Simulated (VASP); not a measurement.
# SnF4 (I4/mmm) in VASP: notebook, part 2 of 2

VASP 6.6.1.

## (4) Single point, r2SCAN

This run uses another cell than the first one, of 13.07 Å³/atom.

POSCAR

```
SnF4
1.0
   -2.0385661853      2.0385661853      3.9327297377
    2.0385661853     -2.0385661853      3.9327297377
    2.0385661853      2.0385661853     -3.9327297377
Sn F
1 4
Direct
    0.0000000000      0.0000000000      0.0000000000
    0.2399215690      0.2399215690      0.0000000000
    0.7600784310      0.7600784310      0.0000000000
    0.5000000000      0.0000000000      0.5000000000
    0.0000000000      0.5000000000      0.5000000000
```

INCAR.step1

```
  ALGO = Normal
  EDIFF = 1E-4
  ENCUT = 520
  GGA = PE
  ISMEAR = 0
  LASPH = T
  LCHARG = F
  LREAL = F
  LWAVE = T
  NBANDS = 29
  NELM = 80
  PREC = Accurate
  SIGMA = 0.02
```

INCAR.step2

```
  ALGO = Normal
  EDIFF = 1E-7
  ENCUT = 520
  ISIF = 2
  ISMEAR = 0
  ISTART = 1
  LASPH = T
  LCHARG = F
  LMIXTAU = T
  LREAL = F
  LWAVE = F
  METAGGA = R2SCAN
  NBANDS = 29
  NELM = 80
  PREC = Accurate
  SIGMA = 0.02
```

KPOINTS

```
k-points
0
Gamma
  8 8 8
```

Potentials or basis: VASP PAW PBE potentials, release 64 (Sn_d, F).

Started as:

```sh
> cat potpaw_PBE.64/Sn_d/POTCAR potpaw_PBE.64/F/POTCAR > POTCAR
> cp INCAR.step1 INCAR
> mpirun -np 1 vasp_std > vasp.out
> cp INCAR.step2 INCAR
> mpirun -np 1 vasp_std > vasp.out
```

OUTCAR:

```text
EDIFF = 1E-7
   ENCUT = 520
   ISIF = 2
   ISMEAR = 0
   ISTART = 1
   LASPH = T
   LREAL = F
   METAGGA = R2SCAN
   NELM = 80
   PREC = Accurate

 ion  position               nearest neighbor table
   1  0.000  0.000  0.000-   2 1.89   3 1.89   4 2.04   5 2.04   5 2.04   4 2.04
   2  0.240  0.240  0.000-   1 1.89
   3  0.760  0.760  0.000-   1 1.89
   4  0.500  0.000  0.500-   1 2.04   1 2.04
   5  0.000  0.500  0.500-   1 2.04   1 2.04

  LATTYP: Found a body centered tetragonal cell.
 ALAT       =     4.0771323706
 C/A-ratio  =     1.9291646090

  Lattice vectors:

 A1 = (  -2.0385661853,   2.0385661853,   3.9327297377)
 A2 = (   2.0385661853,  -2.0385661853,   3.9327297377)
 A3 = (   2.0385661853,   2.0385661853,  -3.9327297377)

Analysis of symmetry for initial positions (statically):
=====================================================================
 Subroutine PRICEL returns:
 Original cell was already a primitive cell.

 Routine SETGRP: Setting up the symmetry group for a
 body centered tetragonal supercell.

 Subroutine GETGRP returns: Found 16 space group operations
 (whereof 16 operations were pure point group operations)
 out of a pool of 16 trial point group operations.

The static configuration has the point symmetry D_4h.

Analysis of symmetry for dynamics (positions and initial velocities):
=====================================================================
 Subroutine PRICEL returns:
 Original cell was already a primitive cell.

 Routine SETGRP: Setting up the symmetry group for a
 body centered tetragonal supercell.

 Subroutine GETGRP returns: Found 16 space group operations
 (whereof 16 operations were pure point group operations)
[... 123 lines left out ...]
   ISMEAR =     0;   SIGMA  =   0.02  broadening in eV -4-tet -1-fermi 0-gaus
   EFERMI_NEDOS =   21; number of points for ismear=-14 and -15
   IALGO  =     38    algorithm
   IMIX   =      4    mixing-type and parameters
     AMIX     =   0.40;   BMIX     =  1.00
     AMIX_MAG =   1.60;   BMIX_MAG =  1.00
  volume/ion in A,a.u.               =      13.07        88.23
  Fermi-wavevector in a.u.,A,eV,Ry     =   1.412614  2.669452 27.150112  1.995477
  Thomas-Fermi vector in A             =   2.534344
   LORBIT       =      0    0 simple, 1 ext, 2 COOP (PROOUT), +10 PAW based schemes
   METAGGA = R2SCAN    functional components
   LHFCALC =     F    Hartree Fock is set to
   AEXX    =    0.0000 exact exchange contribution
   IVDW    =     0    specifies the selected vdW correction
   LEPSILON=     F    determine dielectric tensor
   LRPA    =     F    only Hartree local field effects (RPA)
 non-spin polarized calculation
 Gauss-broadening in eV      SIGMA  =   0.02
  energy-cutoff  :      520.00
  volume of cell :       65.37
 maximum number of plane-waves:      1794
   NGX = 19   NGY = 19   NGZ = 19

 number of electron      42.0000008 magnetization

 Free energy of the ion-electron system (eV)
  ---------------------------------------------------
  ext. energy  EPLUGINS =         0.00000000
  ---------------------------------------------------
  free energy    TOTEN  =       -50.07738354 eV

  energy without entropy =      -50.07738354  energy(sigma->0) =      -50.07738354

 E-fermi :  -0.4749     XC(G=0): -10.3236

 val. band max:       -0.6468184576   @ k =   0.5000   0.5000   0.0000
 cond. band min:       3.5265390464   @ k =   0.0000   0.0000   0.0000
 fundamental gap:      4.1733575040
 Fermi energy:        -0.4749373141

 k-point     1 :       0.0000    0.0000    0.0000
  band No.  band energies     occupation
      1     -23.9186      2.00000
      2     -23.8669      2.00000
      3     -23.0980      2.00000
      4     -21.6567      2.00000
      5     -20.1456      2.00000
      6     -19.9784      2.00000
[... 757 lines left out ...]
     28      16.3514      0.00000
     29      17.4029      0.00000

 [... further k-points ...]

------------------------ aborting loop because EDIFF is reached ----------------------------------------

  FORCE on cell =-STRESS in cart. coord.  units (eV):
  Direction    XX          YY          ZZ          XY          YZ          ZX
  --------------------------------------------------------------------------------------
  -------------------------------------------------------------------------------------
  Total        0.1784299      0.1784299      0.9684592      0.0000000     -0.0000000      0.0000000
  in kB        4.3729502      4.3729502     23.7349432      0.0000000     -0.0000000      0.0000000
  external PRESSURE =      10.8269479 kB  Pullay stress =       0.0000000 kB

 VOLUME and BASIS-vectors are now :
 -----------------------------------------------------------------------------
  energy-cutoff  :      520.00
  volume of cell :       65.37
      direct lattice vectors                 reciprocal lattice vectors
    -2.038566185  2.038566185  3.932729738     0.000000000  0.245270428  0.127138154
     2.038566185 -2.038566185  3.932729738     0.245270428  0.000000000  0.127138154
     2.038566185  2.038566185 -3.932729738     0.245270428  0.245270428  0.000000000

 POSITION                                       TOTAL-FORCE (eV/Angst)
 -----------------------------------------------------------------------------------
      0.00000      0.00000      0.00000        -0.000000     -0.000000      0.000000
      0.00000      0.00000      1.88709        -0.000000     -0.000000      0.316115
      0.00000      0.00000      5.97837         0.000000      0.000000     -0.316115
      0.00000      2.03857      0.00000        -0.000000     -0.000000      0.000000
      2.03857      0.00000      0.00000        -0.000000     -0.000000      0.000000
 -----------------------------------------------------------------------------------
    total drift:                                0.000000     -0.000000     -0.000000

  FREE ENERGIE OF THE ION-ELECTRON SYSTEM (eV)
  ---------------------------------------------------
  free  energy   TOTEN  =       -50.0773835384 eV

  energy  without entropy=      -50.0773835384  energy(sigma->0) =      -50.07738354
```

OUTCAR.step1:

```text
EDIFF = 1E-4
   ENCUT = 520
   GGA = PE
   ISMEAR = 0
[... 1001 lines left out ...]
      0.00000      0.00000      1.88709         0.000000      0.000000      0.614468
      0.00000      0.00000      5.97837        -0.000000     -0.000000     -0.614468
      0.00000      2.03857      0.00000         0.000000      0.000000      0.000000
      2.03857      0.00000      0.00000         0.000000      0.000000     -0.000000
 -----------------------------------------------------------------------------------
    total drift:                                0.000000     -0.000000     -0.000000

  FREE ENERGIE OF THE ION-ELECTRON SYSTEM (eV)
  ---------------------------------------------------
  free  energy   TOTEN  =       -22.7105477805 eV

  energy  without entropy=      -22.7105477805  energy(sigma->0) =      -22.71054778
```

It took 18 min on 1 thread of AMD EPYC 9755, shared host; peak memory 0.24 GiB.

Results:

```yaml
Free_energy: -50.0774 eV
Pressure: 1.1 GPa
Largest_force: 0.316 eV/Å
Band_gap_on_the_k_mesh: 4.17 eV (least direct gap 4.40 eV)
```

Forces on the atoms (eV/Å):
```
Sn   0.000  0.000  0.000
F    0.000  0.000  0.316
F    0.000  0.000 -0.316
F    0.000  0.000  0.000
F    0.000  0.000  0.000
```

Levels at points of the mesh, in eV from the valence-band top:
| k point | band 18 | band 19 | band 20 | band 21 | band 22 | band 23 | band 24 | band 25 |
| --- | --- | --- | --- | --- | --- | --- | --- | --- |
| (0.00, 0.00, 0.00) | -1.19 | -1.18 | -0.22 | -0.22 | 4.17 | 12.66 | 13.81 | 13.81 |
| (0.50, 0.00, 0.00) | -0.77 | -0.73 | -0.60 | -0.48 | 6.89 | 10.37 | 12.98 | 13.38 |
| (0.50, 0.50, 0.00) | -0.87 | -0.59 | -0.26 | 0.00 | 8.72 | 9.79 | 10.39 | 12.29 |
| (0.50, 0.50, 0.50) | -1.00 | -1.00 | -0.15 | -0.15 | 5.39 | 11.41 | 13.59 | 14.33 |

Caveat: the PAW data sets were made with another functional, which shifts forces and pressure a little; spin-orbit coupling is left out, which moves the levels of the heavy elements. r2SCAN opens gaps a little over a GGA but as a rule still falls short of measured ones.

## (5) Single point, r2SCAN (13.47 Å³/atom)

This run uses another cell than the first one, of 13.47 Å³/atom.

POSCAR

```
SnF4
1.0
   -2.0449560375      2.0449560375      4.0254367495
    2.0449560375     -2.0449560375      4.0254367495
    2.0449560375      2.0449560375     -4.0254367495
Sn F
1 4
Direct
    0.0000000000      0.0000000000      0.0000000000
    0.2342511948      0.2342511948      0.0000000000
    0.7657488052      0.7657488052      0.0000000000
    0.5000000000      0.0000000000      0.5000000000
    0.0000000000      0.5000000000      0.5000000000
```

INCAR.step1

```
PREC = Accurate ; ENCUT = 520
ISMEAR = 0 ; SIGMA = 0.02
LREAL = F ; LASPH = T
NELM = 60 ; NBANDS = 29
GGA = PE ; ALGO = Normal
EDIFF = 1E-4 ; LWAVE = T
LCHARG = F
```

INCAR.step2

```
PREC = Accurate ; ENCUT = 520
EDIFF = 1E-6 ; ISMEAR = 0
SIGMA = 0.02 ; LREAL = F
LASPH = T ; NELM = 60
ALGO = Normal ; ISIF = 2
LWAVE = F ; LCHARG = F
METAGGA = R2SCAN ; LMIXTAU = T
NBANDS = 29 ; ISTART = 1
```

KPOINTS

```
regular mesh
0
Gamma
  8 8 8
```

Started as:

```sh
> cat potpaw_PBE.64/Sn_d/POTCAR potpaw_PBE.64/F/POTCAR > POTCAR
> cp INCAR.step1 INCAR
> mpirun -np 1 vasp_std > vasp.out
> cp INCAR.step2 INCAR
> mpirun -np 1 vasp_std > vasp.out
```

It took 21 min on 1 thread of AMD EPYC 9755, shared host; peak memory 0.27 GiB.

It converged, with:

```yaml
Free_energy: -50.0726 eV
Pressure: 0.2 GPa
Largest_force: 0.322 eV/Å
Band_gap_on_the_k_mesh: 4.15 eV (least direct gap 4.39 eV)
```

Forces on the atoms (eV/Å):
```
Sn   0.000  0.000  0.000
F    0.000  0.000  0.322
F    0.000  0.000 -0.322
F    0.000  0.000  0.000
F    0.000  0.000  0.000
```

Stress tensor (GPa, compression positive):
```
-0.45  0.00  0.00
 0.00 -0.45  0.00
 0.00  0.00  1.51
```

Levels at points of the mesh, in eV from the valence-band top:
| k point | band 19 | band 20 | band 21 | band 22 | band 23 | band 24 |
| --- | --- | --- | --- | --- | --- | --- |
| (0.00, 0.00, 0.00) | -1.14 | -0.24 | -0.24 | 4.15 | 12.43 | 13.72 |
| (0.50, 0.00, 0.00) | -0.71 | -0.61 | -0.47 | 6.80 | 10.25 | 12.87 |
| (0.50, 0.50, 0.00) | -0.62 | -0.29 | 0.00 | 8.63 | 9.72 | 10.27 |
| (0.50, 0.50, 0.50) | -1.01 | -0.16 | -0.16 | 5.32 | 11.28 | 13.27 |

Caveat: the PAW data sets were made with another functional, which shifts forces and pressure a little; spin-orbit coupling is left out, which moves the levels of the heavy elements. A k mesh can miss the band edges.

## (6) Single point, r2SCAN (13.86 Å³/atom)

This run uses another cell than the first one, of 13.86 Å³/atom.

POSCAR

```
SnF4
1.0
   -2.0501925315      2.0501925315      4.1215474619
    2.0501925315     -2.0501925315      4.1215474619
    2.0501925315      2.0501925315     -4.1215474619
Sn F
1 4
Direct
    0.0000000000      0.0000000000      0.0000000000
    0.2286426754      0.2286426754      0.0000000000
    0.7713573246      0.7713573246      0.0000000000
    0.5000000000      0.0000000000      0.5000000000
    0.0000000000      0.5000000000      0.5000000000
```

INCAR.step1

```
ALGO = Normal ; EDIFF = 1E-4
ENCUT = 520 ; GGA = PE
ISMEAR = 0 ; LASPH = True
LCHARG = False ; LREAL = False
LWAVE = True ; NBANDS = 29
NELM = 60 ; PREC = Accurate
SIGMA = 0.02
```

INCAR.step2

```
ALGO = Normal ; EDIFF = 1E-6
ENCUT = 520 ; ISIF = 2
ISMEAR = 0 ; ISTART = 1
LASPH = True ; LCHARG = False
LMIXTAU = True ; LREAL = False
LWAVE = False ; METAGGA = R2SCAN
NBANDS = 29 ; NELM = 60
PREC = Accurate ; SIGMA = 0.02
```

KPOINTS

```
k-points
0
Gamma
  8 8 8
```

Potentials or basis: VASP PAW PBE potentials, release 64 (Sn_d, F).

Started as:

```sh
> cat potpaw_PBE.64/Sn_d/POTCAR potpaw_PBE.64/F/POTCAR > POTCAR
> cp INCAR.step1 INCAR
> mpirun -np 1 vasp_std > vasp.out
> cp INCAR.step2 INCAR
> mpirun -np 1 vasp_std > vasp.out
```

OUTCAR:

```text
EDIFF = 1E-6
   ENCUT = 520
   ISIF = 2
   ISMEAR = 0
   ISTART = 1
   LASPH = True
   LREAL = False
   METAGGA = R2SCAN
   NELM = 60
   PREC = Accurate

 ion  position               nearest neighbor table
   1  0.000  0.000  0.000-   2 1.88   3 1.88   4 2.05   5 2.05   5 2.05   4 2.05
   2  0.229  0.229  0.000-   1 1.88
   3  0.771  0.771  0.000-   1 1.88
   4  0.500  0.000  0.500-   1 2.05   1 2.05
[... 973 lines left out ...]
  Direction    XX          YY          ZZ          XY          YZ          ZX
  --------------------------------------------------------------------------------------
  -------------------------------------------------------------------------------------
  Total       -0.4638671     -0.4638671      0.3635520      0.0000000      0.0000000      0.0000000
  in kB      -10.7249333    -10.7249333      8.4055775      0.0000000      0.0000000      0.0000000
  external PRESSURE =      -4.3480964 kB  Pullay stress =       0.0000000 kB

 VOLUME and BASIS-vectors are now :
 -----------------------------------------------------------------------------
  energy-cutoff  :      520.00
  volume of cell :       69.30
      direct lattice vectors                 reciprocal lattice vectors
    -2.050192532  2.050192532  4.121547462     0.000000000  0.243879534  0.121313658
     2.050192532 -2.050192532  4.121547462     0.243879534  0.000000000  0.121313658
     2.050192532  2.050192532 -4.121547462     0.243879534  0.243879534  0.000000000

 POSITION                                       TOTAL-FORCE (eV/Angst)
 -----------------------------------------------------------------------------------
      0.00000      0.00000      0.00000        -0.000000     -0.000000     -0.000000
      0.00000      0.00000      1.88472         0.000000      0.000000      0.328074
      0.00000      0.00000      6.35837         0.000000      0.000000     -0.328074
      0.00000      2.05019      0.00000        -0.000000     -0.000000     -0.000000
      2.05019      0.00000      0.00000        -0.000000     -0.000000     -0.000000
 -----------------------------------------------------------------------------------
    total drift:                               -0.000000     -0.000000      0.000000

  FREE ENERGIE OF THE ION-ELECTRON SYSTEM (eV)
  ---------------------------------------------------
  free  energy   TOTEN  =       -50.0582007567 eV

  energy  without entropy=      -50.0582007567  energy(sigma->0) =      -50.05820076
```

OSZICAR.step1:

```text
N       E                     dE             d eps       ncg     rms          rms(c)
DAV:   1     0.512771987833E+03    0.51277E+03   -0.22085E+04  3686   0.192E+03
DAV:   2     0.325588822400E+02   -0.48021E+03   -0.45555E+03  3990   0.586E+02
DAV:   3    -0.239670583675E+02   -0.56526E+02   -0.56135E+02  3873   0.170E+02
DAV:   4    -0.258421824866E+02   -0.18751E+01   -0.18729E+01  4070   0.341E+01
DAV:   5    -0.258888873850E+02   -0.46705E-01   -0.46702E-01  4098   0.533E+00    0.114E+01
DAV:   6    -0.228783649333E+02    0.30105E+01   -0.82552E+00  5087   0.384E+01    0.509E+00
DAV:   7    -0.228109754454E+02    0.67389E-01   -0.50311E-01  4282   0.547E+00    0.239E+00
DAV:   8    -0.227720342595E+02    0.38941E-01   -0.84537E-02  4793   0.326E+00    0.496E-01
DAV:   9    -0.227722517912E+02   -0.21753E-03   -0.16068E-02  5247   0.156E+00    0.151E-01
DAV:  10    -0.227726905193E+02   -0.43873E-03   -0.31647E-03  3699   0.411E-01    0.876E-02
DAV:  11    -0.227728685524E+02   -0.17803E-03   -0.24773E-04  3215   0.123E-01    0.272E-02
DAV:  12    -0.227728766660E+02   -0.81136E-05   -0.26927E-05  2227   0.615E-02
   1 F= -.22772877E+02 E0= -.22772877E+02  d E =-.538602E-43
```

It took 20 min on 1 thread of AMD EPYC 9755, shared host; peak memory 0.27 GiB.

Results:

* Free energy: -50.0582 eV
* Pressure: -0.4 GPa
* Largest force: 0.328 eV/Å
* Band gap on the k mesh: 4.15 eV (least direct gap 4.40 eV)

Forces in eV/Å, atoms in the order of the input:
```
Sn   0.000  0.000  0.000
F    0.000  0.000  0.328
F    0.000  0.000 -0.328
F    0.000  0.000  0.000
F    0.000  0.000  0.000
```

Levels at points of the mesh, in eV from the valence-band top:
| k point | band 17 | band 18 | band 19 | band 20 | band 21 | band 22 | band 23 | band 24 | band 25 | band 26 |
| --- | --- | --- | --- | --- | --- | --- | --- | --- | --- | --- |
| (0.00, 0.00, 0.00) | -1.27 | -1.10 | -1.10 | -0.25 | -0.25 | 4.15 | 12.22 | 13.64 | 13.64 | 14.91 |
| (0.50, 0.00, 0.00) | -1.23 | -0.80 | -0.69 | -0.61 | -0.45 | 6.74 | 10.14 | 12.77 | 13.24 | 14.68 |
| (0.50, 0.50, 0.00) | -1.47 | -0.94 | -0.64 | -0.32 | 0.00 | 8.56 | 9.68 | 10.17 | 12.26 | 14.40 |
| (0.50, 0.50, 0.50) | -1.93 | -1.00 | -1.00 | -0.17 | -0.17 | 5.25 | 11.15 | 12.99 | 14.10 | 14.10 |

Caveat: the PAW data sets were made with another functional, which shifts forces and pressure a little; spin-orbit coupling is left out, which moves the levels of the heavy elements.

## (7) Overview

| cell | gap on the mesh (eV) | pressure (GPa) | largest force (eV/Å) |
| --- | --- | --- | --- |
| a = 4.722 Å, angles 129.3, 129.3, 74.6°, 5 atoms, atomic positions A | 4.27 | 4.1 | 0.31 |
| a = 4.798 Å, angles 129.9, 129.9, 73.6°, 5 atoms, atomic positions B | 4.21 | 2.4 | 0.31 |
| a = 4.876 Å, angles 130.6, 130.6, 72.5°, 5 atoms, atomic positions C | 4.17 | 1.1 | 0.32 |
| a = 4.957 Å, angles 131.3, 131.3, 71.4°, 5 atoms, atomic positions D | 4.15 | 0.2 | 0.32 |
| a = 5.039 Å, angles 132.0, 132.0, 70.3°, 5 atoms, atomic positions E | 4.15 | -0.4 | 0.33 |

Alike in all rows: task single point; level r2SCAN; potentials or basis VASP PAW PBE potentials, release 64 (Sn_d, F); no spin polarisation; k mesh 8 × 8 × 8; cutoff (eV) 520; smearing gaussian 0.02 eV.

Caveats: the PAW data sets were made with another functional, which shifts forces and pressure a little; spin-orbit coupling is left out, which moves the levels of the heavy elements; the cell stands under pressure (at least some runs).

Absolute energies hang on the potentials; compare differences alone.
